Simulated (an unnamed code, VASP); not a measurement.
# BN: VASP beside the unnamed code, part 2 of 2

Aim: how closely do two programs agree when they are given the same cell, functional and k mesh? The cell is taken from a series of runs on this material, whose earlier steps may have relaxed, scaled, displaced or heated it; both programs get it as it stands.

VASP 6.6.1 and the unnamed code.

So far: Starting point; VASP: zone-centre phonons, PBE, pair 1.

## 3. The unnamed code: zone-centre phonons, PBE, pair 1

Level of this step: the unnamed code beside VASP: Kohn-Sham DFT, plane waves, PBE (unnamed code).

The unnamed code runs on its PAW soft_1 files.

The same cell, functional and mesh now go to the unnamed code, which takes its cutoff from its data sets.

The input, input.yaml:

```yaml
crystal:
  lattice:
    - [0.0, 1.8227380043, 1.7576815435]
    - [1.8227380043, 0.0, 1.7576815435]
    - [1.8227380043, 1.8227380043, 0.0]
  atoms:
    - { symbol: B, position: [0.0, 0.0, 0.0] }
    - { symbol: "N", position: [0.25, 0.25, 0.25] }
kpoints:
  mp_grid: { grid: [12, 12, 12] }
hamiltonian:
  xc: pbe
  pseudopotentials: { kind: paw, paw: { folder: soft_1 } }
scf:
  occupations: { method: fixed }
output:
  eigenvalues: true
phonons:
  method: dfpt
  dielectric: true
  rigid_motions: translations
```

The run is started by

```bash
> dft run input.yaml --threads 4 --pin off --max-ram 10240MiB --backend cpu --events-out ev --progress --plain --runs-dir out
```

Numbers of over 12 decimals in the logs are rounded to 6 here.

Log:

```text
Engine: dft, x86_64-unknown-linux-gnu
Pseudopotentials: kind: paw
Pseudopotential: B, paw, valence charge 3, recommended cutoff 420 eV (normal), soft_1/B.paw
Pseudopotential: N, paw, valence charge 5, recommended cutoff 420 eV (normal), soft_1/N.paw
Functional definition: PBE
  parameter kappa = 0.804
  parameter beta = 0.066725
  exchange = pbe_x(kappa = kappa, mu = beta*pi^2/3)
  correlation = pbe_c(beta = beta)
Crystal: 2 atoms, lattice volume = 11.679 Å³
Basis set: ecut = 420 eV, 241 PW (Γ), exchange–correlation on 36×36×36 points (8 copies of the dense FFT grid, shifted against one another)
Bands: 8, of which v1, the nominal top of the filled ones, is band 4 counted from 1 (3 counted from 0)
Symmetry: 8 space group operations
k-points: 868 of 1728 (irreducible under 1 space group operation, time reversal used)
Non-local potential: B, projectors of the file, l = 0: 2, l = 1: 2, l = 2: 1
Non-local potential: N, projectors of the file, l = 0: 2, l = 1: 2, l = 2: 1
PAW form: soft (Blöchl's): semilocal exchange-correlation on the pseudo side does not see the compensation charge
PAW one-centre angular grid: B, 110 points (default); XC on 64 Gauss nodes
PAW one-centre angular grid: N, 110 points (default); XC on 64 Gauss nodes
Initial density: superposition of atomic densities (chi_scale 0.1, normalization cell, long waves kept (reshape's long-wave potential 0.00 eV rms))
Initial wavefunctions: pseudopotential atomic-orbital guess
Functional: x = pbe(κ = 0.804, μ = 0.219515), c = pbe(β = 0.066725)
SCF iter   1: F=—  HF=-542.925137 eV  |F-HF|=—  |Δ(HF+E_count)|=         —  Δρ=1.48e-1  dr2=2.06e0  ethr=3.10e-3  ⟨swp⟩=3.9  Hψ=39165  notcnv=0  defer=1545
preconditioner: auto → none  [insulator: Δε(μ)=5.156 eV  Ē_g=20.477 eV  n_scr=0 (ndim 8)  ℏωp=30.7 eV  f_vac=0.000  ε∞_Penn≈3.3]
SCF iter   2: F=—  HF=-542.311049 eV  |F-HF|=—  |Δ(HF+E_count)|=   6.14e-1  Δρ=6.46e-2  dr2=2.65e-1  ethr=3.10e-3  ⟨swp⟩=2.0  Hψ=20483  notcnv=0  defer=201
SCF iter   3: F=—  HF=-542.259193 eV  |F-HF|=—  |Δ(HF+E_count)|=   5.19e-2  Δρ=2.33e-2  dr2=3.77e-2  ethr=3.10e-3  ⟨swp⟩=3.0  Hψ=11256  notcnv=0  defer=1643
SCF iter   4: F=—  HF=-542.255876 eV  |F-HF|=—  |Δ(HF+E_count)|=   3.32e-3  Δρ=3.02e-3  dr2=3.71e-4  ethr=4.71e-4  ⟨swp⟩=3.0  Hψ=12163  notcnv=0  defer=1725
SCF iter   5: F=—  HF=-542.256020 eV  |F-HF|=—  |Δ(HF+E_count)|=   1.43e-4  Δρ=2.82e-4  dr2=4.48e-6  ethr=4.64e-6  ⟨swp⟩=3.0  Hψ=11657  notcnv=0  defer=1733
SCF iter   6: F=—  HF=-542.256019 eV  |F-HF|=—  |Δ(HF+E_count)|=   2.46e-7  Δρ=1.86e-5  dr2=1.01e-8  ethr=5.60e-8  ⟨swp⟩=2.7  Hψ=10901  notcnv=0  defer=16
SCF iter   7: F=—  HF=-542.256019 eV  |F-HF|=—  |Δ(HF+E_count)|=   5.86e-8  Δρ=2.01e-6  dr2=3.90e-10  ethr=1.27e-10  ⟨swp⟩=2.0  Hψ=10398  notcnv=0
SCF iter   8: F=-542.256019 eV  HF=-542.256019 eV  |F-HF|=6.82e-13  |Δ(HF+E_count)|=  7.69e-11  Δρ=1.06e-7  dr2=7.08e-13  ethr=1.25e-12  ⟨swp⟩=6.5  Hψ=35479  notcnv=0
SCF 1 converged in 8 iterations: F = -542.256019 eV  dr2 = 7.08e-13
  greatest PAW one-centre occupation: 0.790 electrons in one spin orbital (limit 2), on the N atom at site 1 (counted from 0), in its partial waves of l = 0
NSCF: frozen V_eff on 3 k-points
DFPT response loops at Γ: preconditioner auto → none (the input reference at scf.mixing.eps_inf says where Resta's filter doesn't serve); β = 0.50; Broyden in place of MSR1
SCF converged after 8 iterations
Free energy (F): -542.256019 eV
Harris-Foulkes:  -542.256019 eV  (|F-HF|=6.82e-13)
Internal energy: -542.256019 eV  (E = F + TS)
E sigma→0 (E₀):  -542.256019 eV
Fermi energy:    11.580172 eV
--- Per-component energies (eV) ---
  E_band       = 27.400162
  E_kinetic    = 184.282501
  E_local      = -157.565414  (includes V_loc(G=0)·N_el)
  E_nonlocal   = 42.225306
  E_hartree    = 48.700795
  E_xc         = -93.381359
  E_vxc        = -115.492054  (∫ρ·V_xc dr)
  E_paw        = -206.733982  (= ΣΔE_a)
  E_vpaw       = -23.452683  (= ΣTr[D̂ρ^β])
  E_aug_tail   = 0.000924  (compensation charges beyond the density's cutoff)
  E_ewald      = -359.784790
  E_smearing   = -0.000000  (= −TS)
  E_closure    = 0.000000  (closes the sum)
  Σ components = -542.256019   (vs F -542.256019, Δ=0.00e0)
--- Band table (eV; the first three rows and the last of 868) ---
  k-point 0: bands = ["-9.0075", "11.2393", "11.2393", "11.5802", "20.0710", "20.3291", "20.3291", "21.8475"]
  k-point 1: bands = ["-8.8366", "10.4121", "11.0421", "11.3213", "20.2624", "20.5983", "20.6331", "22.4091"]
  k-point 2: bands = ["-8.3303", "8.3175", "10.5632", "10.8922", "20.6150", "21.2040", "21.2717", "23.7381"]
  k-point 867: bands = ["-4.7296", "0.5646", "9.1181", "9.6624", "21.2517", "21.9238", "22.7082", "26.7322"]
--- Phonons (Γ-DFPT): 4 representative perturbations + reference, on 868 of 1728 k-points (Σ response iterations 12) ---
  k mesh reduced under 1 symmetry operation, with k and −k counted as one. Each operation leaves every solved perturbation unchanged. A smaller set is not considered because the run solves the response to a homogeneous field
  ASR residual: 4.541e-5 → 0.000e0 eV/Å²; symmetrization residual: 5.315e-7 eV/Å²
  ASR residual per site (eV/Å²): 2.31e-6 4.54e-5
  Γ frequencies (cm⁻¹): 0.00 0.00 0.00 1039.84 1039.84 1060.70
  ε∞ (high-frequency dielectric tensor):
        4.658258     0.000000     0.000000
        0.000000     4.658258     0.000000
        0.000000    -0.000000     4.493269
  ε⁰ (static dielectric tensor: ions relaxed, cell fixed):
        7.067445     0.000000     0.000000
        0.000000     7.067445     0.000000
        0.000000    -0.000000     6.577916
  ε⁰ − ε∞ (ionic part):
        2.409187     0.000000     0.000000
        0.000000     2.409187    -0.000000
        0.000000    -0.000000     2.084646
  softest optical mode at Γ: 1039.84 cm⁻¹; the repairs (sum rule, projections) moved no ω² at Γ by more than (0.98 cm⁻¹)²
  Born effective charges Z* (e; rows j = field, columns β = displacement):
    site 0:
         1.94227    0.00000    0.00000
        -0.00000    1.94227   -0.00000
        -0.00000   -0.00000    1.84296
    site 1:
        -1.94227   -0.00000   -0.00000
         0.00000   -1.94227    0.00000
         0.00000    0.00000   -1.84296
  Z* charge neutrality: 6.172e-7 e pre-enforcement
  k-mesh period / interband length: 30.4 Å / 1.30 Å = 23.42 at k = (0.0000, 0.0000, 0.0000), direct gap 8.491 eV — 14 or more, which is no proof of convergence
  optical modes at Γ without the LO–TO term, one row a degenerate level:
      ω (cm⁻¹)  modes    IR ((D/Å)²/amu)
       1039.84      2            28.5293
       1060.70      1            12.8432
  optical modes at Γ + LO–TO along q̂ = [1.0000, 0.0000, 0.0000]:
      ω (cm⁻¹)  modes    IR ((D/Å)²/amu)
       1039.84      1            14.2647
       1060.70      1            12.8432
       1280.81      1            14.2647
  optical modes at Γ + LO–TO along q̂ = [0.0000, 1.0000, 0.0000]:
      ω (cm⁻¹)  modes    IR ((D/Å)²/amu)
       1039.84      1            14.2647
       1060.70      1            12.8432
       1280.81      1            14.2647
  optical modes at Γ + LO–TO along q̂ = [0.0000, 0.0000, 1.0000]:
      ω (cm⁻¹)  modes    IR ((D/Å)²/amu)
       1039.84      2            28.5293
       1283.38      1            12.8432
```

Run time: 32 s. Hardware: 4 threads of Intel Xeon at 2.50GHz (Skylake/Cascade Lake), shared host; peak memory 0.59 GiB.

## 4. Side by side

Known differences besides the potentials themselves: fixed occupations in the unnamed code, narrow Gaussian smearing in VASP; the cutoff is 420 eV in the unnamed code and 600 eV in VASP. Total energies have different zeros and are not compared.

Compared:

```csv
quantity,unnamed code,VASP,difference
ε∞ xx,4.66,4.66,+0.02 %
ε∞ yy,4.66,4.66,+0.02 %
ε∞ zz,4.49,4.49,+0.03 %
Born charge of B1 (mean of the diagonal) (e),1.91,1.91,0.00
Born charge of N2 (mean of the diagonal) (e),-1.91,-1.91,0.00
optical mode 1 to 2 (cm⁻¹),1039.8,1045.0,-0.49 %
optical mode 3 (cm⁻¹),1060.7,1065.1,-0.41 %
```

Modes are paired by rising frequency, not by their patterns, so a pair may set unlike modes beside each other; they are those without the splitting of longitudinal modes.

## 5. VASP: zone-centre phonons, PBE, pair 2

Second derivatives magnify differences that forces hide, and they need a tight electronic threshold. The cell compared in this pair holds 11.75 Å³, against 11.68 Å³ for the pair before.

The input, INCAR:

```
SYSTEM = BN
PREC = Accurate
ENCUT = 600
EDIFF = 1E-08
NELM = 120
ISMEAR = 0
SIGMA = 0.01
LREAL = .FALSE.
ALGO = Normal
GGA = PE
NBANDS = 10
LORBIT = 11
LWAVE = .FALSE.
LCHARG = .FALSE.
ISIF = 2
IBRION = 8
LEPSILON = .TRUE.
LASPH = .TRUE.
GGA_COMPAT = .FALSE.
EFERMI = MIDGAP
KPAR = 2
```

The input, POSCAR:

```
BN
1.0
    0.0000000000      1.8189246337      1.7758019718
    1.8189246337      0.0000000000      1.7758019718
    1.8189246337      1.8189246337      0.0000000000
B N
1 1
Direct
    0.0000000000      0.0000000000      0.0000000000
    0.2500000000      0.2500000000      0.2500000000
```

The input, KPOINTS:

```
Automatic mesh
0
Gamma
12 12 12
0 0 0
```

PAW data sets: B and N (PBE family, release 64).

The run is started by

```bash
> mpirun -np 2 vasp_std
```

Log:

```text
[... set-up lines as in an earlier step ...]
 entering main loop
       N       E                     dE             d eps       ncg     rms          rms(c)
DAV:   1     0.150426068640E+02    0.15043E+02   -0.54265E+03  3300   0.890E+02
DAV:   2    -0.178201214142E+02   -0.32863E+02   -0.31515E+02  3908   0.199E+02
DAV:   3    -0.184161004229E+02   -0.59598E+00   -0.59513E+00  3842   0.236E+01
DAV:   4    -0.184169149450E+02   -0.81452E-03   -0.81449E-03  3580   0.936E-01
[...]
DAV:  11    -0.174432414455E+02   -0.49339E-05   -0.84715E-06  3812   0.257E-02    0.933E-03
DAV:  12    -0.174432414843E+02   -0.38820E-07   -0.15754E-06  3692   0.968E-03    0.641E-04
DAV:  13    -0.174432414837E+02    0.59845E-09   -0.26297E-08  3670   0.170E-03
   1 F= -.17443241E+02 E0= -.17443241E+02  d E =0.000000E+00
 Linear response reoptimize wavefunctions to high precision
DAV:   1    -0.174432415009E+02   -0.17213E-07   -0.26992E-09  3624   0.480E-04
DAV:   2    -0.174432415009E+02    0.27285E-11   -0.11238E-11  1944   0.386E-05
 Linear response G [H, r] |phi>, progress :
  Direction:   1
[...]
RMM:  11    -0.230738736574E+00   -0.51601E-08    0.55928E-10 14136   0.160E-05    0.972E-08
 first order change of Fermi-energy   0.48622E-04
 force on displaced ion       2 direction 1 : -24.302   0.000   0.000
 Born effective charge ion    2 direction 1 :  -1.929   0.000   0.000
 Linear response progress:
  Degree of freedom:   4/  4
       N       E                     dE             d eps       ncg     rms          rms(c)
RMM:   1    -0.232147754693E+00   -0.23215E+00    0.12031E-01 11584   0.335E+00
RMM:   2    -0.227372158200E+00    0.47756E-02   -0.24299E-03  8571   0.543E-01    0.220E-01
RMM:   3    -0.228532742281E+00   -0.11606E-02   -0.36897E-04  8275   0.157E-01    0.119E-01
RMM:   4    -0.230700535747E+00   -0.21678E-02   -0.35439E-04  7982   0.155E-01    0.247E-02
[...]
RMM:   9    -0.230785970151E+00    0.10688E-06   -0.83469E-10  9439   0.566E-05    0.304E-06
RMM:  10    -0.230785980279E+00   -0.10129E-07   -0.76257E-10  8908   0.159E-05    0.115E-06
RMM:  11    -0.230785988601E+00   -0.83213E-08   -0.89019E-10  8340   0.154E-05    0.194E-07
 first order change of Fermi-energy   0.92687E-03
 force on displaced ion       2 direction 3 :  -0.000  -0.000 -24.938
 Born effective charge ion    2 direction 3 :   0.000   0.000  -1.863
 Born effective charges drift removed
 Linear response finished
```

Hardware: 2 MPI ranks of Intel Xeon Platinum 8259CL at 2.50GHz (Skylake/Cascade Lake), shared host.

From OUTCAR (step 5):

```text
  Total        0.0148475      0.0148475      1.0659875      0.0000000      0.0000000      0.0000000
  in kB        2.0244688      2.0244688    145.3478991      0.0000000      0.0000000      0.0000000
  external PRESSURE =      49.7989456 kB  Pullay stress =       0.0000000 kB

 POSITION                                       TOTAL-FORCE (eV/Angst)
 -----------------------------------------------------------------------------------
      0.00000      0.00000      0.00000         0.000000      0.000000     -0.000000
      0.90946      0.90946      0.88790        -0.000000     -0.000000      0.000000
 -----------------------------------------------------------------------------------
    total drift:                                0.000001      0.000001     -0.000001

 MACROSCOPIC STATIC DIELECTRIC TENSOR (including local field effects in DFT)
 ------------------------------------------------------
           4.641076    -0.000000     0.000000
          -0.000000     4.641076     0.000000
           0.000000     0.000000     4.530141
 ------------------------------------------------------

 MACROSCOPIC STATIC DIELECTRIC TENSOR IONIC CONTRIBUTION
 ------------------------------------------------------
           2.357394     0.000000     0.000000
           0.000000     2.357394     0.000000
           0.000000     0.000000     2.142920
 ------------------------------------------------------

[... 1 part as in an earlier step ...]

[... 1 further part left out ...]
```

## 6. The unnamed code: zone-centre phonons, PBE, pair 2

The same cell, functional and mesh now go to the unnamed code, which takes its cutoff from its data sets.

The cell is taken from a series of runs on this material, whose earlier steps may have relaxed, scaled, displaced or heated it; both programs get it as it stands.

input.yaml, the sections that differ from step 3:

```yaml
crystal:
  lattice:
    - [0.0, 1.8189246337, 1.7758019718]
    - [1.8189246337, 0.0, 1.7758019718]
    - [1.8189246337, 1.8189246337, 0.0]
  atoms:
    - { symbol: B, position: [0.0, 0.0, 0.0] }
    - { symbol: "N", position: [0.25, 0.25, 0.25] }
# kpoints, hamiltonian, scf, output, phonons: as in step 3
```

The run is started by

```bash
> dft run input.yaml --threads 4 --pin off --max-ram 10240MiB --backend cpu --events-out ev --progress --plain --runs-dir out
```

Log:

```text
[...]
Crystal: 2 atoms, lattice volume = 11.750 Å³
Basis set: ecut = 420 eV, 257 PW (Γ), exchange–correlation on 36×36×36 points (8 copies of the dense FFT grid, shifted against one another)
Bands: 8, of which v1, the nominal top of the filled ones, is band 4 counted from 1 (3 counted from 0)
Symmetry: 8 space group operations
k-points: 868 of 1728 (irreducible under 1 space group operation, time reversal used)
[...]
optical modes at Γ + LO–TO along q̂ = [1.0000, 0.0000, 0.0000]:
      ω (cm⁻¹)  modes    IR ((D/Å)²/amu)
[...]
optical modes at Γ + LO–TO along q̂ = [0.0000, 1.0000, 0.0000]:
      ω (cm⁻¹)  modes    IR ((D/Å)²/amu)
[...]
1049.85      1            13.1612
       1274.44      1            14.1089
  optical modes at Γ + LO–TO along q̂ = [0.0000, 0.0000, 1.0000]:
      ω (cm⁻¹)  modes    IR ((D/Å)²/amu)
       1035.63      2            28.2179
       1276.47      1            13.1612
[key lines of the parts left out:]
SCF converged after 8 iterations
Free energy (F): -542.269439 eV
Fermi energy:    11.405049 eV
```

It took 37 s on 4 threads of Intel Xeon at 2.50GHz (Skylake/Cascade Lake), shared host; peak memory 0.59 GiB.

## 7. Differences

Both answers:

```csv
quantity,unnamed code,VASP,difference
ε∞ xx,4.64,4.64,+0.02 %
ε∞ yy,4.64,4.64,+0.02 %
ε∞ zz,4.53,4.53,+0.03 %
Born charge of B1 (mean of the diagonal) (e),1.91,1.91,0.00
Born charge of N2 (mean of the diagonal) (e),-1.91,-1.91,0.00
optical mode 1 to 2 (cm⁻¹),1035.6,1040.7,-0.49 %
optical mode 3 (cm⁻¹),1049.8,1054.4,-0.43 %
```

Modes are paired by rising frequency, not by their patterns, so a pair may set unlike modes beside each other; they are those without the splitting of longitudinal modes.

## 8. What came out

- r.m.s. difference of the optical zone-centre modes, each program's sorted by frequency (zone-centre phonons, PBE, pair 1): 4.9 cm⁻¹
- r.m.s. difference of the optical zone-centre modes, each program's sorted by frequency (zone-centre phonons, PBE, pair 2): 4.9 cm⁻¹

The r.m.s. difference of the optical zone-centre modes, each program's sorted by frequency is 4.9 cm⁻¹ (zone-centre phonons, PBE, pair 1). How closely two codes agree says nothing of how well the functional describes the real material.

[Lines on the potential files, build, host, timing and source positions are cut from VASP's logs without a mark.]

[Logs are printed without paths, hosts, clocks, repeated set-up lines and the standing remarks that a program may print on its own settings, such as how far it seeks lower states.]

[Hosts, paths, dates, database ids (printed as entryN), source tags and the programs' standing remarks are cut or masked in the printed files.]

[VASP runs that did not converge can be left out without a line of their own.]
